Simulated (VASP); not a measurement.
# A VASP study of CaSnSeS (AM05): structure first, properties next

Aim: relax CaSnSeS, then compute properties on the relaxed cell. The steps: rough relaxation of the start cell, full relaxation (AM05), single point with fields (AM05), band structure (AM05), total and projected DOS (AM05), field gradients at the nuclei (AM05), vibrations at Γ (AM05), bands along the symmetry lines (HSE06), bands along the symmetry lines (AM05 + SOC) and density of states (AM05), changed input. The cell is invented: it takes the structure of COD entry 1011236, CaS (space group 225 there), with some of its atoms replaced by other elements, volume scaled by an estimate. It may not be a known or stable phase.

Method: AM05; plane waves and PAW (Sn_d, Se, Ca_sv, S), in the first sound run; inputs show where later runs differ, in VASP 6.6.1.

**1. The starting structure**

Before any relaxation, the start is as follows. The structure is tetragonal, space group P4/mmm (No. 123). Conventional cell: a = 4.093 Å, b = 4.093 Å, c = 5.789 Å, α = 90.00°, β = 90.00°, γ = 90.00°. Nearest to Sn lie 2 Se at 2.89 Å and 4 S at 2.89 Å. Nearest to Se lie 2 Sn at 2.89 Å and 4 Ca at 2.89 Å. Ca has 2 S at 2.89 Å and 4 Se at 2.89 Å nearest. Nearest to S lie 2 Ca at 2.89 Å and 4 Sn at 2.89 Å. It derives from CaS. it takes the structure of COD entry 1011236, CaS (space group 225 there), with some of its atoms replaced by other elements, volume scaled by an estimate. Farther neighbours and most contacts between anions are not listed.

**2. Rough relaxation of the start cell**

The start is only an estimate, so a cheap relaxation brings it near a minimum before any careful run. AM05 is built from the electron gas and the surface model, and does well on lattice constants.

The input, INCAR:

```
SYSTEM = CaSnSeS
PREC = Normal
ENCUT = 400
EDIFF = 1E-05
NELM = 60
ISMEAR = -1
SIGMA = 0.05
LREAL = .FALSE.
ALGO = Fast
GGA = AM
NBANDS = 24
LORBIT = 11
LWAVE = .FALSE.
LCHARG = .FALSE.
KPAR = 2
IBRION = 2
NSW = 40
ISIF = 3
EDIFFG = -0.04
```

The input, POSCAR:

```
CaSnSeS
1.0
    4.0934320000      0.0000000000      0.0000000000
    0.0000000000      4.0934320000      0.0000000000
    0.0000000000      0.0000000000      5.7889870000
Sn Se Ca S
1 1 1 1
Direct
    0.5000000000      0.5000000000      0.5000000000
    0.5000000000      0.5000000000      0.0000000000
    0.0000000000      0.0000000000      0.0000000000
    0.0000000000      0.0000000000      0.5000000000
```

The input, KPOINTS:

```
Automatic mesh
0
Gamma
4 4 3
0 0 0
```

Potentials, in the order of the species: Sn_d, Se, Ca_sv and S (PBE family, release 64).

The run is started by

```
mpirun -np 2 vasp_std
```

The log of the run:

```text
[banner, memory and clock lines left out]
running    2 mpi-ranks, on    1 nodes
 distrk:  each k-point on    1 cores,    2 groups
 distr:  one band on    1 cores,    1 groups

 POSCAR found type information on POSCAR SnSeCaS
 POSCAR found :  4 types and       4 ions
|                                                                             |
|               ----> ADVICE to this user running VASP <----                  |
|                                                                             |
|     You enforced a specific xc type in the INCAR file but a different       |
|     [... a line on the potential file left out ...]
|     I HOPE YOU KNOW WHAT YOU ARE DOING!                                     |
|                                                                             |

 LDA part: xc-table for (Slater+PW92), standard interpolation
 POSCAR, INCAR and KPOINTS ok, starting setup
 FFT: planning ... GRIDC
 FFT: planning ... GRID_SOFT
 FFT: planning ... GRID
 WAVECAR not read
 entering main loop
       N       E                     dE             d eps       ncg     rms          rms(c)
DAV:   1     0.284648644748E+03    0.28465E+03   -0.14988E+04   576   0.147E+03
DAV:   2     0.106302804020E+02   -0.27402E+03   -0.26755E+03   632   0.389E+02
DAV:   3    -0.178973063186E+02   -0.28528E+02   -0.28258E+02   736   0.119E+02
DAV:   4    -0.191223971028E+02   -0.12251E+01   -0.12222E+01   968   0.252E+01
DAV:   5    -0.191630923970E+02   -0.40695E-01   -0.40688E-01   840   0.306E+00    0.650E+00
RMM:   6    -0.186772254458E+02    0.48587E+00   -0.92782E-01   627   0.441E+00    0.411E+00
RMM:   7    -0.186702556851E+02    0.69698E-02   -0.88079E-01   632   0.340E+00    0.159E+00
RMM:   8    -0.186675653288E+02    0.26904E-02   -0.17962E-01   638   0.266E+00    0.387E-01
RMM:   9    -0.186615114095E+02    0.60539E-02   -0.45423E-02   687   0.134E+00    0.155E-01
RMM:  10    -0.186627456901E+02   -0.12343E-02   -0.14020E-02   800   0.542E-01    0.138E-01
RMM:  11    -0.186628936315E+02   -0.14794E-03   -0.46263E-03   797   0.276E-01    0.765E-02
RMM:  12    -0.186630549891E+02   -0.16136E-03   -0.20125E-03   708   0.206E-01    0.307E-02
RMM:  13    -0.186631184681E+02   -0.63479E-04   -0.80578E-04   702   0.116E-01    0.238E-02
RMM:  14    -0.186631581327E+02   -0.39665E-04   -0.47361E-04   648   0.708E-02    0.208E-02
RMM:  15    -0.186631771147E+02   -0.18982E-04   -0.20445E-04   592   0.497E-02    0.161E-02
RMM:  16    -0.186631888174E+02   -0.11703E-04   -0.12262E-04   527   0.386E-02    0.167E-02
RMM:  17    -0.186631947160E+02   -0.58986E-05   -0.59674E-05   509   0.341E-02
   1 F= -.18663195E+02 E0= -.18662742E+02  d E =-.186632E+02
 curvature:   0.00 expect dE= 0.000E+00 dE for cont linesearch  0.000E+00
 trial: gam= 0.00000 g(F)=  0.000E+00 g(S)=  0.240E-01 ort = 0.000E+00 (trialstep = 0.100E+01)
 search vector abs. value=  0.240E-01
 bond charge predicted
       N       E                     dE             d eps       ncg     rms          rms(c)
DAV:   1    -0.188572023156E+02   -0.19401E+00   -0.50533E+00   696   0.247E+01    0.247E+00
RMM:   2    -0.187109705406E+02    0.14623E+00   -0.27197E-01   604   0.517E+00    0.114E+00
RMM:   3    -0.186728013171E+02    0.38169E-01   -0.17151E-01   601   0.375E+00    0.261E-01
RMM:   4    -0.186733417767E+02   -0.54046E-03   -0.17804E-02   684   0.993E-01    0.216E-01
RMM:   5    -0.186731876671E+02    0.15411E-03   -0.44724E-03   735   0.497E-01    0.487E-02
RMM:   6    -0.186732530437E+02   -0.65377E-04   -0.11872E-03   789   0.232E-01    0.423E-02
RMM:   7    -0.186732833169E+02   -0.30273E-04   -0.43804E-04   734   0.117E-01    0.160E-02
RMM:   8    -0.186733004769E+02   -0.17160E-04   -0.17968E-04   575   0.621E-02    0.629E-03
RMM:   9    -0.186733076752E+02   -0.71983E-05   -0.74627E-05   505   0.412E-02
   2 F= -.18673308E+02 E0= -.18673058E+02  d E =-.101130E-01
[...]
3 F= -.18673543E+02 E0= -.18673273E+02  d E =-.103482E-01
[...]
4 F= -.18673540E+02 E0= -.18673273E+02  d E =-.103450E-01
 curvature:  -0.39 expect dE=-0.217E-03 dE for cont linesearch -0.510E-05
 ZBRENT: accuracy reached
 trial: gam= 0.04620 g(F)=  0.114E-64 g(S)=  0.551E-03 ort =-0.558E-03 (trialstep = 0.978E+00)
 search vector abs. value=  0.551E-03
 bond charge predicted
       N       E                     dE             d eps       ncg     rms          rms(c)
DAV:   1    -0.186757515225E+02   -0.22116E-02   -0.69482E-02   624   0.198E+00    0.216E-01
RMM:   2    -0.186744178580E+02    0.13337E-02   -0.19607E-03   609   0.362E-01    0.121E-01
RMM:   3    -0.186737770632E+02    0.64079E-03   -0.13508E-03   603   0.281E-01    0.205E-02
RMM:   4    -0.186737861507E+02   -0.90875E-05   -0.18203E-04   668   0.114E-01    0.112E-02
RMM:   5    -0.186737908993E+02   -0.47485E-05   -0.53003E-05   538   0.549E-02
   5 F= -.18673791E+02 E0= -.18673524E+02  d E =-.251208E-03
 trial-energy change:   -0.000251  1 .order   -0.000245   -0.000514    0.000023
 step:   0.9360(harm=  0.9360)  dis= 0.00000  next Energy=   -18.673786 (dE=-0.246E-03)
 reached required accuracy - stopping structural energy minimisation
```

Run time: 17 s. Hardware: 2 MPI ranks of Intel Xeon Platinum 8259CL at 2.50GHz (Skylake/Cascade Lake), shared host; peak memory 0.29 GiB.

The logs omit lines about the potential files and the build; timing stands in the text.

From OUTCAR (step 2):

```text
ion  position               nearest neighbor table
   1  0.500  0.500  0.500-   2 2.89   2 2.89   4 2.89   4 2.89   4 2.89   4 2.89
   2  0.500  0.500  0.000-   1 2.89   1 2.89   3 2.89   3 2.89   3 2.89   3 2.89
   3  0.000  0.000  0.000-   4 2.89   4 2.89   2 2.89   2 2.89   2 2.89   2 2.89
   4  0.000  0.000  0.500-   3 2.89   3 2.89   1 2.89   1 2.89   1 2.89   1 2.89

  LATTYP: Found a simple tetragonal cell.
 ALAT       =     4.0934320000
 C/A-ratio  =     1.4142135499

 Subroutine GETGRP returns: Found 16 space group operations
 (whereof 16 operations were pure point group operations)

The static configuration has the point symmetry D_4h.

 Found     12 irreducible k-points:

   k-points           NKPTS =     12   k-points in BZ     NKDIM =     12   number of bands    NBANDS=     24

   dimension x,y,z NGX =    20 NGY =   20 NGZ =   28
   dimension x,y,z NGXF=    40 NGYF=   40 NGZF=   56

   ENCUT  =  400.0 eV  29.40 Ry    5.42 a.u.   6.68  6.68  9.44*2*pi/ulx,y,z

   NELECT =      36.0000    total number of electrons

 k-points in reciprocal lattice and weights: Automatic mesh
   0.00000000  0.00000000  0.00000000       0.021
   0.25000000  0.00000000  0.00000000       0.083
   0.50000000  0.00000000  0.00000000       0.042
   0.25000000  0.25000000  0.00000000       0.083
   0.50000000  0.25000000  0.00000000       0.083
   0.50000000  0.50000000  0.00000000       0.021
   0.00000000  0.00000000  0.33333333       0.042
   0.25000000  0.00000000  0.33333333       0.167
   0.50000000  0.00000000  0.33333333       0.083
   0.25000000  0.25000000  0.33333333       0.167
   0.50000000  0.25000000  0.33333333       0.167
   0.50000000  0.50000000  0.33333333       0.042

 average (electrostatic) potential at core
       1-101.6037       2 -52.7624       3 -44.4294       4 -86.1922

 E-fermi :   5.3526

 k-point     1 :       0.0000    0.0000    0.0000
  band No.  band energies     occupation
    ...
     14       1.8168      2.00000
     15       1.8168      2.00000
     16       3.3199      2.00000
     17       3.5019      2.00000
     18       3.5019      2.00000
     19       6.2780      0.00000
     20       7.9912      0.00000
     21       8.3132      0.00000
     22       8.3132      0.00000
     23       8.4203      0.00000
    ...

 k-point     2 :       0.2500    0.0000    0.0000
  band No.  band energies     occupation
    ...
     14       1.7314      2.00000
     15       2.1287      2.00000
     16       2.9260      2.00000
     17       3.1369      2.00000
     18       3.5661      2.00000
     19       7.4344      0.00000
     20       8.0884      0.00000
     21       8.3203      0.00000
     22       8.4600      0.00000
     23       8.5173      0.00000
    ...

 k-point     3 :       0.5000    0.0000    0.0000
  band No.  band energies     occupation
    ...
     14       0.9288      2.00000
     15       2.3951      2.00000
     16       2.4034      2.00000
     17       2.9958      2.00000
     18       4.9413      1.99947
     19       6.1854      0.00000
     20       7.1514      0.00000
     21       8.6175      0.00000
     22       8.7598      0.00000
     23       8.9971      0.00000
    ...

  Total       -0.0026150     -0.0026150      0.0084376      0.0000000     -0.0000000      0.0000000
  in kB       -0.0422364     -0.0422364      0.1362838      0.0000000     -0.0000000      0.0000000
  external PRESSURE =       0.0172704 kB  Pullay stress =       0.0000000 kB

  energy-cutoff  :      400.00
  volume of cell :       99.19
      direct lattice vectors                 reciprocal lattice vectors
     4.138999802  0.000000000 -0.000000000     0.241604264 -0.000000000  0.000000000
    -0.000000000  4.138999802  0.000000000     0.000000000  0.241604264  0.000000000
    -0.000000000 -0.000000000  5.790244213     0.000000000 -0.000000000  0.172704287

 POSITION                                       TOTAL-FORCE (eV/Angst)
 -----------------------------------------------------------------------------------
      2.06950      2.06950      2.89512        -0.000000     -0.000000      0.000000
      2.06950      2.06950     -0.00000         0.000000      0.000000      0.000000
      0.00000      0.00000     -0.00000         0.000000      0.000000      0.000000
     -0.00000     -0.00000      2.89512         0.000000      0.000000      0.000000
 -----------------------------------------------------------------------------------
    total drift:                               -0.000000      0.000000      0.000000

  FREE ENERGIE OF THE ION-ELECTRON SYSTEM (eV)
  ---------------------------------------------------
  free  energy   TOTEN  =       -18.6737908993 eV

  energy  without entropy=      -18.6732567081  energy(sigma->0) =      -18.67352380

 reached required accuracy - stopping structural energy minimisation

 total charge
# of ion       s       p       d       tot
------------------------------------------
    1        1.396   0.672  10.002  12.070
    2        1.453   2.434   0.017   3.903
    3        2.033   5.852   0.245   8.130
    4        1.334   2.340   0.000   3.674
--------------------------------------------------
tot          6.216  11.297  10.263  27.777

[... 3 further parts left out ...]
```

The gap is read on the k-mesh alone, so it is an upper bound where the band edges lie off the mesh. This relaxation is a rough one on cheap settings, only to bring the start near its minimum. The PAW data sets were made with PBE, which is usual practice but a small mismatch for other functionals. The run keeps the 16 symmetry operations of its start, so it cannot find a distortion of lower symmetry.

The steps of the relaxation:

```
step  energy less that of the first step (eV)  largest force (eV/Å)  pressure (GPa)  volume (Å³)
   1                                   0.0000                0.0000            1.22        97.00
   2                                  -0.0101                0.0000           -0.26        99.61
   3                                  -0.0103                0.0000           -0.05        99.27
   4                                  -0.0103                0.0000           -0.11        99.32
   5                                  -0.0106                0.0000            0.00        99.19
```

```
conventional cell, symmetrised  before  after  change
                         a (Å)   4.093  4.139  +1.1 %
                         b (Å)   4.093  4.139  +1.1 %
                         c (Å)   5.789  5.790  +0.0 %
              volume (Å³/atom)   24.25  24.80  +2.3 %
```

Final coordinates:

```
Sn Se Ca S
1.0
     4.13900    0.00000    0.00000
     0.00000    4.13900    0.00000
     0.00000    0.00000    5.79024
Sn Se Ca S
1 1 1 1
Direct
  0.50000 0.50000 0.50000
  0.50000 0.50000 0.00000
  0.00000 0.00000 0.00000
  0.00000 0.00000 0.50000
```

A gap read on the k-mesh alone can miss the band edges.

This step gave:

* electrons: 36
* bands: 24
* irreducible k-points: 12
* symmetry operations: 16
* free energy (TOTEN): -18.67 eV
* energy at zero smearing: -18.67 eV
* Fermi energy: 5.353 eV
* pressure: 0.001727 GPa
* metallic: no
* valence top at k: 0.5, 0, 0.3333
* conduction bottom at k: 0.5, 0, 0.3333
* least direct gap at k: 0.5, 0, 0.3333
* SCF cycles over all ionic steps: 40
* gap on the k-mesh: 0.5295 eV
* least direct gap on the k-mesh: 0.5295 eV

It ends with forces that vanish by symmetry and a pressure of 0.00 GPa.

(Part 1 of 8 ends here.)

[Lines on the potential files, build, host, timing and source positions are cut from VASP's logs without a mark.]

[Logs are printed without paths, hosts, clocks, repeated set-up lines and the standing remarks that a program may print on its own settings, such as how far it seeks lower states.]

[Hosts, paths, dates, database ids (printed as entryN), source tags and the programs' standing remarks are cut or masked in the printed files.]

[A measured line is paired with the nearest computed mode of its activity, which favours agreement.]

[In band tables of VASP the shares of atoms and orbitals are scaled to a sum of 1 inside the atoms' spheres.]
